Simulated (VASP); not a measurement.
# Sc8Pt7 (a cell with a defect) in VASP: further runs, part 2 of 2

VASP 6.6.1. Earlier steps stand in the parts before.

**4. Single point, PBE**

File INCAR:

```
ALGO     = Fast           # electronic algorithm
EDIFF    = 1E-6           # SCF threshold, eV
ENCUT    = 520            # plane-wave cutoff, eV
GGA      = PE             # functional
ISIF     = 2              # what is computed and relaxed
ISMEAR   = 1              # smearing method
LASPH    = T              # aspherical terms in the spheres
LCHARG   = T              # write CHGCAR
LELF     = T              # ELF
LREAL    = Auto         
LVHAR    = T            
LWAVE    = F              # write WAVECAR
NBANDS   = 92             # bands
NELM     = 60             # most SCF steps
PREC     = Accurate       # precision mode
SIGMA    = 0.15           # smearing width, eV
```

File KPOINTS:

```
k-points
0
Gamma
  2 2 2
```

File POSCAR:

```
Sc8Pt7
1.0
    6.5570800000      0.0000000000      0.0000000000
    0.0000000000      6.5570800000      0.0000000000
    0.0000000000      0.0000000000      6.5570800000
Pt Sc
7 8
Direct
   -0.0140747101      0.0017956163      0.0058213412
    0.0053715983      0.0294754677      0.5039163774
    0.0161079322      0.5023389985     -0.0067002385
   -0.0044008919      0.4724086026      0.4942425592
    0.5009583534     -0.1647118839     -0.0004561482
    0.5073796568      0.0018041567      0.4846616177
    0.4945614511      0.5023269504      0.5145506841
    0.2517451366      0.2486588542      0.2485103125
    0.2527152330      0.2479809610      0.7513156771
    0.2324771087      0.7498093664      0.2679267296
    0.2327112068      0.7514962453      0.7313038731
    0.7489836940      0.2493068561      0.2475644647
    0.7499052932      0.2486690722      0.7503211795
    0.7691426672      0.7481979784      0.2677292331
    0.7693177451      0.7497698671      0.7310449163
```

Potentials or basis: VASP PAW PBE potentials, release 64 (Pt, Sc_sv).

Started as:

```sh
$ cat potpaw_PBE.64/Pt/POTCAR potpaw_PBE.64/Sc_sv/POTCAR > POTCAR
$ mpirun -np 1 vasp_std > vasp.out
```

OUTCAR:

```text
EDIFF = 1E-6
   ENCUT = 520
   GGA = PE
   ISIF = 2
   ISMEAR = 1
   LASPH = T
   LREAL = Auto
   NELM = 60
   PREC = Accurate

 ion  position               nearest neighbor table
   1  0.986  0.002  0.006-  12 2.75  14 2.78  13 2.80  15 2.83   8 2.86  10 2.88   9 2.91  11 2.92
                             2 3.27   3 3.28   3 3.29   2 3.30   5 3.36
   2  0.005  0.029  0.504-   9 2.70   8 2.73  13 2.74  12 2.78  11 2.79  10 2.82  15 2.82  14 2.86
                             4 2.91   6 3.27   1 3.27   1 3.30   6 3.30
   3  0.016  0.502  0.993-  11 2.76   9 2.78  10 2.81   8 2.82  15 2.86  13 2.89  14 2.91  12 2.93
                             4 3.28   1 3.28   1 3.29   4 3.29
   4  0.996  0.472  0.494-  12 2.72  13 2.75   8 2.75  14 2.77   9 2.80  15 2.81  10 2.81  11 2.86
                             2 2.91   7 3.28   3 3.28   3 3.29   7 3.29
   5  0.501  0.835  1.000-  11 2.55  10 2.55  15 2.55  14 2.55   1 3.36   6 3.36
   6  0.507  0.002  0.485-  12 2.75  14 2.78   8 2.80  10 2.83  13 2.86  15 2.88   9 2.91  11 2.92
                             2 3.27   7 3.28   7 3.29   2 3.30   5 3.36
   7  0.495  0.502  0.515-  11 2.76   9 2.78  15 2.81  13 2.82  10 2.86   8 2.89  14 2.91  12 2.93
                             4 3.28   6 3.28   6 3.29   4 3.29
   8  0.252  0.249  0.249-   2 2.73   4 2.75   6 2.80   3 2.82   1 2.86   7 2.89   9 3.26  12 3.26
                            10 3.28  10 3.29  12 3.30   9 3.30
   9  0.253  0.248  0.751-   2 2.70   3 2.78   7 2.78   4 2.80   1 2.91   6 2.91  13 3.26   8 3.26
                            11 3.26   8 3.30  13 3.30  11 3.31
  10  0.232  0.750  0.268-   5 2.55   3 2.81   4 2.81   2 2.82   6 2.83   7 2.86   1 2.88  14 3.04
                            11 3.04   8 3.28   8 3.29
  11  0.233  0.751  0.731-   5 2.55   7 2.76   3 2.76   2 2.79   4 2.86   1 2.92   6 2.92  10 3.04
                            15 3.04   9 3.26   9 3.31
  12  0.749  0.249  0.248-   4 2.72   1 2.75   6 2.75   2 2.78   3 2.93   7 2.93   8 3.26  13 3.26
                            14 3.28  14 3.29  13 3.30   8 3.30
  13  0.750  0.249  0.750-   2 2.74   4 2.75   1 2.80   7 2.82   6 2.86   3 2.89   9 3.26  12 3.26
                            15 3.28  15 3.29  12 3.30   9 3.30
  14  0.769  0.748  0.268-   5 2.55   4 2.77   6 2.78   1 2.78   2 2.86   3 2.91   7 2.91  15 3.04
                            10 3.04  12 3.28  12 3.29
  15  0.769  0.750  0.731-   5 2.55   7 2.81   4 2.81   2 2.82   1 2.83   3 2.86   6 2.88  14 3.04
                            11 3.04  13 3.28  13 3.29

  LATTYP: Found a simple cubic cell.
 ALAT       =     6.5570800000

  Lattice vectors:

 A1 = (   6.5570800000,   0.0000000000,   0.0000000000)
 A2 = (   0.0000000000,   6.5570800000,   0.0000000000)
 A3 = (   0.0000000000,   0.0000000000,   6.5570800000)

Analysis of symmetry for initial positions (statically):
=====================================================================
 Subroutine PRICEL returns:
 Original cell was already a primitive cell.

 Routine SETGRP: Setting up the symmetry group for a
 simple cubic supercell.

 Subroutine GETGRP returns: Found  1 space group operations
 (whereof  1 operations were pure point group operations)
 out of a pool of 48 trial point group operations.

The static configuration has the point symmetry C_1 .

Analysis of symmetry for dynamics (positions and initial velocities):
=====================================================================
 Subroutine PRICEL returns:
 Original cell was already a primitive cell.

 Routine SETGRP: Setting up the symmetry group for a
 simple cubic supercell.

 Subroutine GETGRP returns: Found  1 space group operations
 (whereof  1 operations were pure point group operations)
 out of a pool of 48 trial point group operations.

The dynamic configuration has the point symmetry C_1 .
[... 107 lines left out ...]
   NELM   =     60;   NELMIN=  2; NELMDL= -5     # of ELM steps
   EDIFF  = 0.1E-05   stopping-criterion for ELM
   LREAL  =      T    real-space projection
   EDIFFG = 0.1E-04   stopping-criterion for IOM
   NSW    =      0    number of steps for IOM
   IBRION =     -1    ionic relax: 0-MD 1-quasi-New 2-CG
   NFREE  =      0    steps in history (QN), initial steepest desc. (CG)
   ISIF   =      2    stress and relaxation
   ISYM   =      2    0-nonsym 1-usesym 2-fastsym
   POTIM  = 0.5000    time-step for ionic-motion
   TEBEG  =    0.0;   TEEND  =   0.0 temperature during run
   PSTRESS=    0.0 pullay stress
   NELECT =     158.0000    total number of electrons
   NUPDOWN=      -1.0000    fix difference up-down
   EMIN   =  10.00;   EMAX   =-10.00  energy-range for DOS
   EFERMI =   0.00;   METHOD = LEGACY
   ISMEAR =     1;   SIGMA  =   0.15  broadening in eV -4-tet -1-fermi 0-gaus
   EFERMI_NEDOS =   21; number of points for ismear=-14 and -15
   IALGO  =     68    algorithm
   IMIX   =      4    mixing-type and parameters
     AMIX     =   0.40;   BMIX     =  1.00
     AMIX_MAG =   1.60;   BMIX_MAG =  1.00
  volume/ion in A,a.u.               =      18.79       126.83
  Fermi-wavevector in a.u.,A,eV,Ry     =   1.349740  2.550638 24.787059  1.821797
  Thomas-Fermi vector in A             =   2.477302
   LORBIT       =      0    0 simple, 1 ext, 2 COOP (PROOUT), +10 PAW based schemes
   GGA     = PE    functional components
   LHFCALC =     F    Hartree Fock is set to
   AEXX    =    0.0000 exact exchange contribution
   IVDW    =     0    specifies the selected vdW correction
   LEPSILON=     F    determine dielectric tensor
   LRPA    =     F    only Hartree local field effects (RPA)
 non-spin polarized calculation
 RMM-DIIS sequential band-by-band and
 Methfessel and Paxton  Order N= 1 SIGMA  =   0.15
  energy-cutoff  :      520.00
  volume of cell :      281.92
 maximum number of plane-waves:      7660
 NGX is ok and might be reduce to    50
   NGX = 25   NGY = 25   NGZ = 25

 number of electron     157.9999992 magnetization

 Free energy of the ion-electron system (eV)
  ---------------------------------------------------
  ext. energy  EPLUGINS =         0.00000000
  ---------------------------------------------------
  free energy    TOTEN  =      -108.38050885 eV

  energy without entropy =     -108.39640592  energy(sigma->0) =     -108.38580788

 E-fermi :   6.9815     XC(G=0): -11.4614

 val. band max:        6.8526302843   @ k =   0.0000   0.0000   0.0000
 cond. band min:       7.0417339554   @ k =   0.5000   0.0000   0.5000
 fundamental gap:      0.1891036711
 Fermi energy:         6.9814634221

 k-point     1 :       0.0000    0.0000    0.0000
  band No.  band energies     occupation
      1     -42.8466      2.00000
      2     -42.8344      2.00000
      3     -42.8151      2.00000
      4     -42.8030      2.00000
      5     -42.6036      2.00000
      6     -42.5838      2.00000
[... 741 lines left out ...]
     90       8.5563     -0.00000
     91       8.5864     -0.00000
 [bands above 91 left out]

------------------------ aborting loop because EDIFF is reached ----------------------------------------

  FORCE on cell =-STRESS in cart. coord.  units (eV):
  Direction    XX          YY          ZZ          XY          YZ          ZX
  --------------------------------------------------------------------------------------
  -------------------------------------------------------------------------------------
  Total       10.1256680      7.3325064     10.1075999      0.0315031      0.0360498     -0.2585021
  in kB       57.5443671     41.6707757     57.4416862      0.1790326      0.2048718     -1.4690723
  external PRESSURE =      52.2189430 kB  Pullay stress =       0.0000000 kB

 VOLUME and BASIS-vectors are now :
 -----------------------------------------------------------------------------
  energy-cutoff  :      520.00
  volume of cell :      281.92
      direct lattice vectors                 reciprocal lattice vectors
     6.557080000  0.000000000  0.000000000     0.152506909  0.000000000  0.000000000
     0.000000000  6.557080000  0.000000000     0.000000000  0.152506909  0.000000000
     0.000000000  0.000000000  6.557080000     0.000000000  0.000000000  0.152506909

 POSITION                                       TOTAL-FORCE (eV/Angst)
 -----------------------------------------------------------------------------------
      6.46479      0.01177      0.03817         0.022179     -0.082158     -0.008859
      0.03522      0.19327      3.30422         0.006963     -0.169094      0.005867
      0.10562      3.29388      6.51315        -0.018582     -0.084423      0.004956
      6.52822      3.09762      3.24079        -0.012269     -0.094480     -0.012279
      3.28482      5.47705      6.55409         0.008910      1.870712      0.011346
      3.32693      0.01183      3.17797        -0.007206     -0.083015      0.021261
      3.24288      3.29380      3.37395         0.005544     -0.084092     -0.017969
      1.65071      1.63048      1.62950        -0.010514     -0.165102     -0.003038
      1.65707      1.62603      4.92644        -0.005578     -0.163378     -0.006148
      1.52437      4.91656      1.75682         0.048925     -0.154052     -0.043721
      1.52591      4.92762      4.79522         0.049845     -0.159034      0.049934
      4.91115      1.63472      1.62330        -0.002074     -0.165665     -0.000866
      4.91719      1.63054      4.91992        -0.003755     -0.166125     -0.010089
      5.04333      4.90599      1.75552        -0.038572     -0.145995     -0.040105
      5.04448      4.91630      4.79352        -0.043815     -0.154099      0.049711
 -----------------------------------------------------------------------------------
    total drift:                                0.009100     -0.003988     -0.007510

  FREE ENERGIE OF THE ION-ELECTRON SYSTEM (eV)
  ---------------------------------------------------
  free  energy   TOTEN  =      -108.3805088522 eV

  energy  without entropy=     -108.3964059237  energy(sigma->0) =     -108.38580788
```

Run time: 5.7 min. Hardware: 1 thread of AMD EPYC 9R45 (Zen 5), shared host; peak memory 0.4 GiB.

What came out:

```yaml
Free_energy: -108.3805 eV
Pressure: 5.2 GPa
Largest_force: 1.871 eV/Å
Band_gap_on_the_k_mesh: none (metal or under the smearing width)
```

Forces on the atoms (eV/Å):
```
Pt   0.022 -0.082 -0.009
Pt   0.007 -0.169  0.006
Pt  -0.019 -0.084  0.005
Pt  -0.012 -0.094 -0.012
Pt   0.009  1.871  0.011
Pt  -0.007 -0.083  0.021
Pt   0.006 -0.084 -0.018
Sc  -0.011 -0.165 -0.003
Sc  -0.006 -0.163 -0.006
Sc   0.049 -0.154 -0.044
Sc   0.050 -0.159  0.050
Sc  -0.002 -0.166 -0.001
Sc  -0.004 -0.166 -0.010
Sc  -0.039 -0.146 -0.040
Sc  -0.044 -0.154  0.050
```

Stress tensor (GPa, compression positive):
```
 5.75  0.02 -0.15
 0.02  4.17  0.02
-0.15  0.02  5.74
```

Caveat: the k mesh is coarse (spacing up to 0.48 Å⁻¹), so the values aren't converged.
